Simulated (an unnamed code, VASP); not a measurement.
## CoCl2 in two plane-wave programs

Wanted: the spread between two codes on one cell, functional and k mesh. The structure shown is the end of the VASP relaxation below.

Main program and level: unnamed code; plane waves, with VASP 6.6.1 beside it; single point at r2SCAN and band structure at r2SCAN.

## (1) Set-up

The cell holds 6 atoms: 4 Cl and 2 Co. Its edges and angles: a = 3.540 Å, b = 3.540 Å, c = 23.621 Å, α = 90.0°, β = 90.0°, γ = 120.0°. It derives from CoCl2. As first built, before any earlier steps moved the atoms (in the runner's words): kind sheets cut from a layered crystal; sheets 2. Vacuum lies along c.

## (2) VASP: relaxation, r2SCAN

This run makes the geometry at which the two programs are then compared.

Lines of VASP's logs that name or quote its potential files are left out.

Input file INCAR:

```
SYSTEM = CoCl2
PREC = Normal
ENCUT = 300
EDIFF = 1E-05
NELM = 120
ISMEAR = 0
SIGMA = 0.05
LREAL = .FALSE.
ALGO = Normal
METAGGA = R2SCAN
LASPH = .TRUE.
NBANDS = 35
ISPIN = 2
MAGMOM = 0 0 0 0 2 2
LMAXMIX = 4
LORBIT = 11
LWAVE = .FALSE.
LCHARG = .FALSE.
KPAR = 2
IBRION = 2
NSW = 40
ISIF = 2
EDIFFG = -0.03
POTIM = 0.4
MAXMIX = 40
IDIPOL = 3
LDIPOL = .TRUE.
DIPOL = 0.5 0.5 0.5
```

Input file POSCAR:

```
CoCl2
1.0
    3.5400119550      0.0000000000      0.0000000000
   -1.7700059770      3.0657402820      0.0000000000
    0.0000000000      0.0000000000     23.6212516423
Cl Co
4 2
Direct
    0.3333333330      0.6666666670      0.6824893060
    0.6666666670      0.3333333330      0.5703553090
    0.3333333330      0.6666666670      0.4296446910
    0.6666666670      0.3333333330      0.3175106940
    0.0000000000      0.0000000000      0.6264223070
    0.0000000000      0.0000000000      0.3735776930
```

Input file KPOINTS:

```
Automatic mesh
0
Gamma
9 9 1
0 0 0
```

The projector-augmented-wave data sets are Cl and Co (PBE family, release 64).

Started as:

```sh
$ mpirun -np 2 vasp_std
```

Numbers of over 12 decimals in the logs are rounded to 6 here.

Output:

```text
[banner, memory and clock lines left out]
running    2 mpi-ranks, on    1 nodes
 distrk:  each k-point on    1 cores,    2 groups
 distr:  one band on    1 cores,    1 groups

 POSCAR found type information on POSCAR ClCo
 POSCAR found :  2 types and       6 ions
|                                                                             |
|               ----> ADVICE to this user running VASP <----                  |
|                                                                             |
|     You enforced a specific xc type in the INCAR file but a different       |
|     [... a line on the potential file left out ...]
|     I HOPE YOU KNOW WHAT YOU ARE DOING!                                     |
|                                                                             |

 LDA part: xc-table for (None), standard interpolation
 POSCAR, INCAR and KPOINTS ok, starting setup
 FFT: planning ... GRIDC
 FFT: planning ... GRID_SOFT
 FFT: planning ... GRID
 WAVECAR not read
 entering main loop
       N       E                     dE             d eps       ncg     rms          rms(c)
DAV:   1     0.274585872356E+03    0.27459E+03   -0.13924E+04  1680   0.734E+02
DAV:   2    -0.213285065608E+02   -0.29591E+03   -0.27631E+03  1906   0.223E+02
DAV:   3    -0.665429603408E+02   -0.45214E+02   -0.44539E+02  2077   0.940E+01
DAV:   4    -0.678382807093E+02   -0.12953E+01   -0.12915E+01  2045   0.203E+01
DAV:   5    -0.678802437178E+02   -0.41963E-01   -0.41941E-01  2320   0.351E+00    0.217E+01
DAV:   6    -0.570572290298E+02    0.10823E+02   -0.60842E+01  2235   0.801E+01    0.301E+01
DAV:   7    -0.553675949931E+02    0.16896E+01   -0.93367E+00  2035   0.555E+01    0.124E+01
DAV:   8    -0.558645888825E+02   -0.49699E+00   -0.58712E+00  2200   0.140E+01    0.691E+00
DAV:   9    -0.554693658573E+02    0.39522E+00   -0.20530E+00  2090   0.142E+01    0.489E+00
DAV:  10    -0.555429508753E+02   -0.73585E-01   -0.67262E-01  2136   0.606E+00    0.337E+00
DAV:  11    -0.559255882923E+02   -0.38264E+00   -0.21010E-01  1957   0.681E+00    0.190E+00
DAV:  12    -0.562469427366E+02   -0.32135E+00   -0.30798E-01  2136   0.447E+00    0.941E-01
DAV:  13    -0.564982536226E+02   -0.25131E+00   -0.30306E-01  2101   0.293E+00    0.870E-01
DAV:  14    -0.565593968121E+02   -0.61143E-01   -0.31646E-02  1889   0.117E+00    0.805E-01
DAV:  15    -0.566049640129E+02   -0.45567E-01   -0.17687E-02  2065   0.680E-01    0.604E-01
DAV:  16    -0.566668729891E+02   -0.61909E-01   -0.41074E-02  1885   0.944E-01    0.368E-01
DAV:  17    -0.566785421534E+02   -0.11669E-01   -0.85930E-03  2196   0.727E-01    0.231E-01
DAV:  18    -0.566809909386E+02   -0.24488E-02   -0.21898E-03  1994   0.305E-01    0.155E-01
DAV:  19    -0.566815145074E+02   -0.52357E-03   -0.61025E-04  1987   0.155E-01    0.922E-02
DAV:  20    -0.566820118564E+02   -0.49735E-03   -0.34514E-04  2132   0.160E-01    0.382E-02
DAV:  21    -0.566820090183E+02    0.28381E-05   -0.96861E-05  1843   0.746E-02
   1 F= -.56682009E+02 E0= -.56682009E+02  d E =-.566820E+02  mag=     6.0004
 curvature:   0.00 expect dE= 0.000E+00 dE for cont linesearch  0.000E+00
 trial: gam= 0.00000 g(F)=  0.191E-03 g(S)=  0.000E+00 ort = 0.000E+00 (trialstep = 0.100E+01)
 search vector abs. value=  0.191E-03
 bond charge predicted
       N       E                     dE             d eps       ncg     rms          rms(c)
DAV:   1    -0.566817980680E+02    0.21379E-03   -0.26503E-02  1835   0.686E-01    0.113E-01
DAV:   2    -0.566818274633E+02   -0.29395E-04   -0.57291E-04  1759   0.146E-01    0.550E-02
DAV:   3    -0.566819792365E+02   -0.15177E-03   -0.92676E-05  1731   0.698E-02    0.189E-02
DAV:   4    -0.566820219242E+02   -0.42688E-04   -0.13849E-05  1459   0.298E-02    0.117E-02
DAV:   5    -0.566821280803E+02   -0.10616E-03   -0.15936E-05  1545   0.297E-02    0.710E-03
DAV:   6    -0.566821888298E+02   -0.60750E-04   -0.68021E-06  1264   0.210E-02    0.362E-03
DAV:   7    -0.566821743766E+02    0.14453E-04   -0.21776E-06  1152   0.125E-02    0.266E-03
DAV:   8    -0.566822006026E+02   -0.26226E-04   -0.18805E-06  1159   0.104E-02    0.146E-03
DAV:   9    -0.566821791159E+02    0.21487E-04   -0.16334E-06  1148   0.100E-02    0.121E-03
DAV:  10    -0.566821651822E+02    0.13934E-04   -0.10820E-06  1223   0.770E-03    0.106E-03
DAV:  11    -0.566821643858E+02    0.79638E-06   -0.84429E-07  1198   0.615E-03
   2 F= -.56682164E+02 E0= -.56682164E+02  d E =-.155367E-03  mag=     5.9998
 trial-energy change:   -0.000155  1 .order   -0.000166   -0.000191   -0.000140
 step:   3.7593(harm=  3.7593)  dis= 0.00687  next Energy=   -56.682368 (dE=-0.359E-03)
 bond charge predicted
       N       E                     dE             d eps       ncg     rms          rms(c)
DAV:   1    -0.566796762155E+02    0.24890E-02   -0.20173E-01  1704   0.189E+00    0.308E-01
DAV:   2    -0.566821526306E+02   -0.24764E-02   -0.32614E-03  2006   0.351E-01    0.371E-02
DAV:   3    -0.566823910251E+02   -0.23839E-03   -0.42486E-04  1787   0.107E-01    0.287E-02
DAV:   4    -0.566823491467E+02    0.41878E-04   -0.20827E-05  1602   0.348E-02    0.214E-02
DAV:   5    -0.566823333357E+02    0.15811E-04   -0.12629E-05  1363   0.281E-02    0.135E-02
DAV:   6    -0.566823388284E+02   -0.54927E-05   -0.71384E-06  1324   0.198E-02
   3 F= -.56682339E+02 E0= -.56682339E+02  d E =-.329810E-03  mag=     5.9990
 curvature:  -1.88 expect dE=-0.182E-03 dE for cont linesearch -0.515E-06
 trial: gam= 0.46942 g(F)=  0.969E-04 g(S)=  0.000E+00 ort = 0.724E-05 (trialstep = 0.155E+01)
 search vector abs. value=  0.146E-03
 reached required accuracy - stopping structural energy minimisation
```

From OUTCAR (step 2):

```text
ion  position               nearest neighbor table
   1  0.333  0.667  0.682-   5 2.44   5 2.44   5 2.44
   2  0.667  0.333  0.570-   5 2.44   5 2.44   5 2.44
   3  0.333  0.667  0.430-   6 2.44   6 2.44   6 2.44
   4  0.667  0.333  0.318-   6 2.44   6 2.44   6 2.44
   5  0.000  0.000  0.626-   2 2.44   2 2.44   2 2.44   1 2.44   1 2.44   1 2.44
   6  0.000  0.000  0.374-   3 2.44   3 2.44   3 2.44   4 2.44   4 2.44   4 2.44

  LATTYP: Found a hexagonal cell.
 ALAT       =     3.5400119550
 C/A-ratio  =     6.6726474211

 Subroutine GETGRP returns: Found 12 space group operations
 (whereof 12 operations were pure point group operations)

The static configuration has the point symmetry D_3d.

 Found     12 irreducible k-points:

   k-points           NKPTS =     12   k-points in BZ     NKDIM =     12   number of bands    NBANDS=     35

   dimension x,y,z NGX =    16 NGY =   16 NGZ =  100
   dimension x,y,z NGXF=    32 NGYF=   32 NGZF=  200

   ENCUT  =  300.0 eV  22.05 Ry    4.70 a.u.   5.00  5.00 33.36*2*pi/ulx,y,z

   NELECT =      46.0000    total number of electrons

 k-points in reciprocal lattice and weights: Automatic mesh
   0.00000000  0.00000000  0.00000000       0.012
   0.11111111  0.00000000  0.00000000       0.074
   0.22222222 -0.00000000  0.00000000       0.074
   0.33333333  0.00000000  0.00000000       0.074
   0.44444444 -0.00000000  0.00000000       0.074
   0.11111111  0.11111111  0.00000000       0.074
   0.22222222  0.11111111  0.00000000       0.148
   0.33333333  0.11111111  0.00000000       0.148
   0.44444444  0.11111111  0.00000000       0.074
   0.22222222  0.22222222  0.00000000       0.074
   0.33333333  0.22222222  0.00000000       0.148
   0.33333333  0.33333333  0.00000000       0.025

 dipolmoment           0.000000      0.000000     -0.000000 electrons x Angstroem

 average (electrostatic) potential at core
       1-100.4085       2-100.3675       3-100.3675       4-100.4085       5 -95.4513
       6 -95.4513

 E-fermi :  -2.0978

 spin component 1
 k-point     1 :       0.0000    0.0000    0.0000
  band No.  band energies     occupation
    ...
     22      -4.1090      1.00000
     23      -2.7333      1.00000
     24      -2.7332      1.00000
     25      -2.7095      1.00000
     26      -2.7094      1.00000
     27       2.7506      0.00000
     28       3.2473      0.00000
     29       4.1777      0.00000
     30       4.2052      0.00000
     31       4.4959      0.00000
    ...

 k-point     2 :       0.1111    0.0000    0.0000
  band No.  band energies     occupation
    ...
     22      -3.9863      1.00000
     23      -3.0457      1.00000
     24      -3.0328      1.00000
     25      -2.8041      1.00000
     26      -2.7744      1.00000
     27       3.2186      0.00000
     28       3.6316      0.00000
     29       4.5758      0.00000
     30       4.7166      0.00000
     31       4.7943      0.00000
    ...

 k-point     3 :       0.2222   -0.0000    0.0000
  band No.  band energies     occupation
    ...
     22      -3.9741      1.00000
     23      -3.5492      1.00000
     24      -3.3259      1.00000
     25      -2.8841      1.00000
     26      -2.8446      1.00000
     27       4.0538      0.00000
     28       4.2011      0.00000
     29       4.9272      0.00000
     30       5.0089      0.00000
     31       5.4650      0.00000
    ...

 k-point     4 :       0.3333    0.0000    0.0000
  band No.  band energies     occupation
    ...
     22      -4.1868      1.00000
     23      -3.3918      1.00000
     24      -3.1813      1.00000
     25      -2.8494      1.00000
     26      -2.8028      1.00000
     27       3.7921      0.00000
     28       3.9304      0.00000
     29       5.0001      0.00000
     30       5.2618      0.00000
     31       6.1250      0.00000
    ...

 k-point     5 :       0.4444   -0.0000    0.0000
  band No.  band energies     occupation
    ...
     22      -4.2591      1.00000
     23      -3.1458      1.00000
     24      -3.0706      1.00000
     25      -2.7976      1.00000
     26      -2.7475      1.00000
     27       3.4271      0.00000
     28       3.5058      0.00000
     29       4.9226      0.00000
     30       5.1104      0.00000
     31       6.5504      0.00000
    ...

 k-point     6 :       0.1111    0.1111    0.0000
  band No.  band energies     occupation
    ...
     22      -3.8861      1.00000
     23      -3.3388      1.00000
     24      -3.2170      1.00000
     25      -2.9860      1.00000
     26      -2.9595      1.00000
     27       3.9144      0.00000
     28       4.1452      0.00000
     29       4.9495      0.00000
     30       5.1758      0.00000
     31       5.4841      0.00000
    ...

  Total       -0.0461819     -0.0461819     -0.1969964     -0.0000000      0.0000000      0.0000000
  in kB       -0.2886288     -0.2886288     -1.2311922     -0.0000000      0.0000000      0.0000000
  external PRESSURE =      -0.6028166 kB  Pullay stress =       0.0000000 kB

  energy-cutoff  :      300.00
  volume of cell :      256.36
      direct lattice vectors                 reciprocal lattice vectors
     3.540011955  0.000000000  0.000000000     0.282484922  0.163092746  0.000000000
    -1.770005977  3.065740282  0.000000000     0.000000000  0.326185491  0.000000000
     0.000000000  0.000000000 23.621251642     0.000000000  0.000000000  0.042334759

 POSITION                                       TOTAL-FORCE (eV/Angst)
 -----------------------------------------------------------------------------------
     -0.00000      2.04383     16.12080        -0.000000     -0.000000      0.026168
      1.77001      1.02191     13.47469        -0.000000      0.000000      0.023596
     -0.00000      2.04383     10.14657         0.000000      0.000000     -0.023596
      1.77001      1.02191      7.50045         0.000000     -0.000000     -0.026168
      0.00000      0.00000     14.80375         0.000000      0.000000     -0.003802
      0.00000      0.00000      8.81750        -0.000000     -0.000000      0.003802
 -----------------------------------------------------------------------------------
    total drift:                                0.000000     -0.000000     -0.000000

  FREE ENERGIE OF THE ION-ELECTRON SYSTEM (eV)
  ---------------------------------------------------
  free  energy   TOTEN  =       -56.6823388284 eV

  energy  without entropy=      -56.6823388284  energy(sigma->0) =      -56.68233883

 reached required accuracy - stopping structural energy minimisation

 vacuum level on the upper side and lower side of the slab         4.374         4.374

 total charge
# of ion       s       p       d       tot
------------------------------------------
    1        1.606   3.564   0.000   5.170
    2        1.607   3.560   0.000   5.167
    3        1.607   3.560   0.000   5.167
    4        1.606   3.564   0.000   5.170
    5        0.294   0.329   7.040   7.662
    6        0.294   0.329   7.040   7.662
--------------------------------------------------
tot          7.014  14.905  14.079  35.998

 magnetization (x)
# of ion       s       p       d       tot
------------------------------------------
    1        0.010   0.131   0.000   0.141
    2        0.010   0.132   0.000   0.143
    3        0.010   0.132   0.000   0.143
    4        0.010   0.131   0.000   0.141
    5        0.019   0.014   2.596   2.629
    6        0.019   0.014   2.596   2.629
--------------------------------------------------
tot          0.079   0.555   5.192   5.826

[... 6 further parts left out ...]
```

CONTCAR:

```
CoCl2
   1.00000000000000
     3.5400119550000002    0.0000000000000000    0.0000000000000000
    -1.7700059770000001    3.0657402820000001    0.0000000000000000
     0.0000000000000000    0.0000000000000000   23.6212516422999990
  Cl              Co
     4     2
Direct
     0.3333333329999988    0.6666666670000012    0.6824703470263157
     0.6666666670000012    0.3333333329999988    0.5704475865321964
     0.3333333329999988    0.6666666670000012    0.4295524134678036
     0.6666666670000012    0.3333333329999988    0.3175296529736842
     0.0000000000000000    0.0000000000000000    0.6267130498840923
     0.0000000000000000    0.0000000000000000    0.3732869501159077
```

The magnetic state follows from one typed start and may not be the lowest. The run keeps the 12 symmetry operations of its start, so it cannot find a distortion of lower symmetry.

(Continued in part 2 of 3.)

[Lines on the potential files, build, host, timing and source positions are cut from VASP's logs without a mark.]

[Logs are printed without paths, hosts, clocks, repeated set-up lines and the standing remarks that a program may print on its own settings, such as how far it seeks lower states.]

[Hosts, paths, dates, database ids (printed as entryN), source tags and the programs' standing remarks are cut or masked in the printed files.]
